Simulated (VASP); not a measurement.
# ZrIr2 (R-3m) in VASP: further runs

The runs below take ZrIr2 through single point, with r2SCAN.

Program: VASP 6.6.1. These are calculated values, not measurements. Logs are shortened: lines on timing, memory, paths and dates and some standing lists are left out, and cuts for length are marked.

### 1 The cell of the first run

Symmetry: R-3m, No. 166, trigonal system. Conventional cell: a = 5.300 Å, b = 5.300 Å, c = 12.662 Å, α = 90.00°, β = 90.00°, γ = 120.00°. Zr (site symmetry 3m) has 12 Ir at 3.04 to 3.10 Å and 4 Zr at 3.18 to 3.23 Å within 4.0 Å. Within 3.4 Å of Ir (site symmetry 2/m) lie 6 Ir at 2.61 to 2.65 Å and 6 Zr at 3.04 to 3.09 Å. Within 3.4 Å of Ir (site symmetry -3m) lie 6 Ir at 2.61 Å and 6 Zr at 3.10 Å.

### 2 Single point, r2SCAN (biaxial strain in the a-b plane: +1.5 %, then relaxed in part)

The input, POSCAR:

```
ZrIr2
1.0
    0.0000000000      3.7476881100      3.7476881100
    3.7476881100      0.0000000000      3.7476881100
    3.6859922428      3.6859922428      0.0616958672
Zr Ir
2 4
Direct
    0.4994354456      0.4994354456      0.5016936633
    0.7505645544      0.7505645544      0.7483063367
    0.1250000000      0.1250000000      0.1250000000
    0.6250000000      0.1250000000      0.1250000000
    0.1250000000      0.1250000000      0.6250000000
    0.1250000000      0.6250000000      0.1250000000
```

The input, INCAR.step1:

```
PREC     = Accurate       # precision mode
ENCUT    = 520            # plane-wave cutoff, eV
ISMEAR   = 0              # smearing method
SIGMA    = 0.1            # smearing width, eV
LREAL    = F              # projectors in reciprocal space
LASPH    = T              # aspherical terms in the spheres
NELM     = 60             # most SCF steps
NBANDS   = 39             # bands
GGA      = PE             # functional
ALGO     = Normal         # electronic algorithm
EDIFF    = 1E-4           # SCF threshold, eV
LWAVE    = T              # write WAVECAR
LCHARG   = F              # write CHGCAR
```

The input, INCAR.step2:

```
PREC     = Accurate       # precision mode
ENCUT    = 520            # plane-wave cutoff, eV
EDIFF    = 1E-6           # SCF threshold, eV
ISMEAR   = 0              # smearing method
SIGMA    = 0.1            # smearing width, eV
LREAL    = F              # projectors in reciprocal space
LASPH    = T              # aspherical terms in the spheres
NELM     = 60             # most SCF steps
ALGO     = Normal         # electronic algorithm
ISIF     = 2              # what is computed and relaxed
LWAVE    = F              # write WAVECAR
LCHARG   = F              # write CHGCAR
METAGGA  = R2SCAN         # meta-GGA
LMIXTAU  = T            
NBANDS   = 39             # bands
ISTART   = 1
```

The input, KPOINTS:

```
regular mesh
0
Gamma
  8 8 8
```

Potentials or basis: VASP PAW PBE potentials, release 64 (Zr_sv, Ir).

On the command line:

```console
$ cat potpaw_PBE.64/Zr_sv/POTCAR potpaw_PBE.64/Ir/POTCAR > POTCAR
$ cp INCAR.step1 INCAR
$ mpirun -np 1 vasp_std > vasp.out
$ cp INCAR.step2 INCAR
$ mpirun -np 1 vasp_std > vasp.out
```

OUTCAR:

```text
PREC = Accurate
   ENCUT = 520
   EDIFF = 1E-6
   ISMEAR = 0
   LREAL = F
   LASPH = T
   NELM = 60
   ISIF = 2
   METAGGA = R2SCAN
   ISTART = 1

 ion  position               nearest neighbor table
   1  0.499  0.499  0.502-   4 3.04   6 3.04   3 3.04   4 3.09   6 3.09   3 3.09   3 3.09   4 3.09
                             6 3.09   5 3.10   5 3.10   5 3.10   2 3.18   2 3.23   2 3.23   2 3.23
   2  0.751  0.751  0.748-   4 3.04   6 3.04   3 3.04   4 3.09   6 3.09   3 3.09   3 3.09   6 3.09
                             4 3.09   5 3.10   5 3.10   5 3.10   1 3.18   1 3.23   1 3.23   1 3.23
   3  0.125  0.125  0.125-   5 2.61   5 2.61   6 2.65   4 2.65   6 2.65   4 2.65   1 3.04   2 3.04
                             1 3.09   2 3.09   1 3.09   2 3.09
   4  0.625  0.125  0.125-   5 2.61   5 2.61   6 2.65   3 2.65   3 2.65   6 2.65   1 3.04   2 3.04
                             2 3.09   1 3.09   1 3.09   2 3.09
   5  0.125  0.125  0.625-   3 2.61   3 2.61   4 2.61   6 2.61   6 2.61   4 2.61   1 3.10   2 3.10
                             1 3.10   2 3.10   1 3.10   2 3.10
   6  0.125  0.625  0.125-   5 2.61   5 2.61   3 2.65   4 2.65   3 2.65   4 2.65   1 3.04   2 3.04
                             1 3.09   2 3.09   1 3.09   2 3.09

  LATTYP: Found a trigonal (rhomboedric) cell.
 ALAT       =     5.2131453085
 COS(alpha) =     0.4831943881

  Lattice vectors:

 A1 = (   3.6859922428,  -0.0616958672,  -3.6859922428)
 A2 = (  -0.0616958672,   3.6859922428,  -3.6859922428)
 A3 = (   3.6859922428,   3.6859922428,   0.0616958672)

Analysis of symmetry for initial positions (statically):
=====================================================================
 Subroutine PRICEL returns:
 Original cell was already a primitive cell.

 Routine SETGRP: Setting up the symmetry group for a
 trigonal (rhombohedral) supercell.

 Subroutine GETGRP returns: Found 12 space group operations
 (whereof  6 operations were pure point group operations)
 out of a pool of 12 trial point group operations.

The static configuration has the point symmetry C_3v.
 The point group associated with its full space group is D_3d.

Analysis of symmetry for dynamics (positions and initial velocities):
=====================================================================
 Subroutine PRICEL returns:
 Original cell was already a primitive cell.

 Routine SETGRP: Setting up the symmetry group for a
 trigonal (rhombohedral) supercell.

 Subroutine GETGRP returns: Found 12 space group operations
 (whereof  6 operations were pure point group operations)
 out of a pool of 12 trial point group operations.

The dynamic configuration has the point symmetry C_3v.
 The point group associated with its full space group is D_3d.

 Subroutine INISYM returns: Found 12 space group operations
 (whereof  6 operations are pure point group operations),
 and found     1 'primitive' translations

[... 105 lines left out ...]
   NSW    =      0    number of steps for IOM
   IBRION =     -1    ionic relax: 0-MD 1-quasi-New 2-CG
   NFREE  =      0    steps in history (QN), initial steepest desc. (CG)
   ISIF   =      2    stress and relaxation
   ISYM   =      2    0-nonsym 1-usesym 2-fastsym
   POTIM  = 0.5000    time-step for ionic-motion
   TEBEG  =    0.0;   TEEND  =   0.0 temperature during run
   PSTRESS=    0.0 pullay stress
   NELECT =      60.0000    total number of electrons
   NUPDOWN=      -1.0000    fix difference up-down
   EMIN   =  10.00;   EMAX   =-10.00  energy-range for DOS
   EFERMI =   0.00;   METHOD = LEGACY
   ISMEAR =     0;   SIGMA  =   0.10  broadening in eV -4-tet -1-fermi 0-gaus
   EFERMI_NEDOS =   21; number of points for ismear=-14 and -15
   IALGO  =     38    algorithm
   IMIX   =      4    mixing-type and parameters
     AMIX     =   0.40;   BMIX     =  1.00
     AMIX_MAG =   1.60;   BMIX_MAG =  1.00
  volume/ion in A,a.u.               =      17.11       115.48
  Fermi-wavevector in a.u.,A,eV,Ry     =   1.368689  2.586447 25.487924  1.873310
  Thomas-Fermi vector in A             =   2.494631
   LORBIT       =      0    0 simple, 1 ext, 2 COOP (PROOUT), +10 PAW based schemes
   METAGGA = R2SCAN    functional components
   LHFCALC =     F    Hartree Fock is set to
   AEXX    =    0.0000 exact exchange contribution
   IVDW    =     0    specifies the selected vdW correction
   LEPSILON=     F    determine dielectric tensor
   LRPA    =     F    only Hartree local field effects (RPA)
 non-spin polarized calculation
 Gauss-broadening in eV      SIGMA  =   0.10
  energy-cutoff  :      520.00
  volume of cell :      102.67
 maximum number of plane-waves:      2778
   NGX = 19   NGY = 19   NGZ = 19

 number of electron      59.9999998 magnetization

 Free energy of the ion-electron system (eV)
  ---------------------------------------------------
  ext. energy  EPLUGINS =         0.00000000
  ---------------------------------------------------
  free energy    TOTEN  =      -259.48458875 eV

  energy without entropy =     -259.45024908  energy(sigma->0) =     -259.46741892

 E-fermi :   9.6910     XC(G=0): -13.8500

 val. band max:        9.6908769209   @ k =  -0.3750   0.5000   0.2500
 cond. band min:       9.6935964151   @ k =  -0.1250  -0.2500   0.2500
 fundamental gap:      0.0027194942
 Fermi energy:         9.6910291757

 k-point     1 :       0.0000    0.0000    0.0000
  band No.  band energies     occupation
      1     -41.5692      2.00000
      2     -41.4786      2.00000
      3     -18.9799      2.00000
      4     -18.9669      2.00000
      5     -18.9669      2.00000
      6     -18.7190      2.00000
[... 997 lines left out ...]
     38      12.9246      0.00000
     39      13.2175      0.00000

 [... further k-points ...]
[... 5 lines left out ...]
  --------------------------------------------------------------------------------------
  -------------------------------------------------------------------------------------
  Total       -2.4974760     -2.4974760     -2.4974760      1.5511191     -1.5511191     -1.5511191
  in kB      -38.9718038    -38.9718038    -38.9718038     24.2043998    -24.2043998    -24.2043998
  external PRESSURE =     -38.9718038 kB  Pullay stress =       0.0000000 kB

 VOLUME and BASIS-vectors are now :
 -----------------------------------------------------------------------------
  energy-cutoff  :      520.00
  volume of cell :      102.67
      direct lattice vectors                 reciprocal lattice vectors
     0.000000000  3.747688110  3.747688110    -0.134541558  0.132289611  0.134541558
     3.747688110  0.000000000  3.747688110     0.132289611 -0.134541558  0.134541558
     3.685992243  3.685992243  0.061695867     0.136793505  0.136793505 -0.136793505

 POSITION                                       TOTAL-FORCE (eV/Angst)
 -----------------------------------------------------------------------------------
      3.72097      3.72097      3.77441         0.000049      0.000049     -0.000049
      5.57113      5.57113      5.67193        -0.000049     -0.000049      0.000049
      0.92921      0.92921      0.94463        -0.000000     -0.000000     -0.000000
      0.92921      2.80305      2.81848        -0.000000     -0.000000     -0.000000
      2.77221      2.77221      0.97548        -0.000000     -0.000000     -0.000000
      2.80305      0.92921      2.81848        -0.000000     -0.000000     -0.000000
 -----------------------------------------------------------------------------------
    total drift:                               -0.000000     -0.000000     -0.000000

  FREE ENERGIE OF THE ION-ELECTRON SYSTEM (eV)
  ---------------------------------------------------
  free  energy   TOTEN  =      -259.4845887501 eV

  energy  without entropy=     -259.4502490802  energy(sigma->0) =     -259.46741892
```

OSZICAR.step1:

```text
N       E                     dE             d eps       ncg     rms          rms(c)
DAV:   1     0.698524361740E+03    0.69852E+03   -0.28187E+04  5070   0.155E+03
DAV:   2    -0.186339137916E+00   -0.69871E+03   -0.67429E+03  5094   0.493E+02
DAV:   3    -0.541426139505E+02   -0.53956E+02   -0.50811E+02  7207   0.131E+02
DAV:   4    -0.598425785542E+02   -0.57000E+01   -0.56538E+01  8928   0.318E+01
DAV:   5    -0.599814953237E+02   -0.13892E+00   -0.13881E+00  6934   0.448E+00    0.307E+01
DAV:   6    -0.572439230590E+02    0.27376E+01   -0.46374E+00  6644   0.158E+01    0.118E+01
DAV:   7    -0.568408702456E+02    0.40305E+00   -0.31319E+00  7441   0.794E+00    0.384E+00
DAV:   8    -0.565994782164E+02    0.24139E+00   -0.90970E-01  7271   0.596E+00    0.180E+00
DAV:   9    -0.565912566342E+02    0.82216E-02   -0.46314E-02  7716   0.150E+00    0.937E-01
DAV:  10    -0.565892755783E+02    0.19811E-02   -0.31262E-02  7764   0.162E+00    0.354E-01
DAV:  11    -0.565869268450E+02    0.23487E-02   -0.86981E-03  6956   0.860E-01    0.626E-02
DAV:  12    -0.565870214871E+02   -0.94642E-04   -0.54795E-04  5399   0.140E-01
   1 F= -.56587021E+02 E0= -.56568787E+02  d E =-.364691E-01
```

It took 7.5 min on 1 thread of Intel Xeon 6975P-C (Granite Rapids), shared host; peak memory 0.41 GiB.

Results:

- Free energy: -259.4846 eV
- Pressure: -3.9 GPa
- Band gap on the k mesh: zero (bands 30 and 31 overlap by 1.14 eV)

Caveat: the cell differs from its parent crystal (biaxial strain in the a-b plane: +1.5 %, then relaxed in part); the cell stands under tension; the PAW data sets were made with another functional, which shifts forces and pressure a little; spin-orbit coupling is left out, which moves the levels of the heavy elements.

(Part 1 of 2 ends here.)
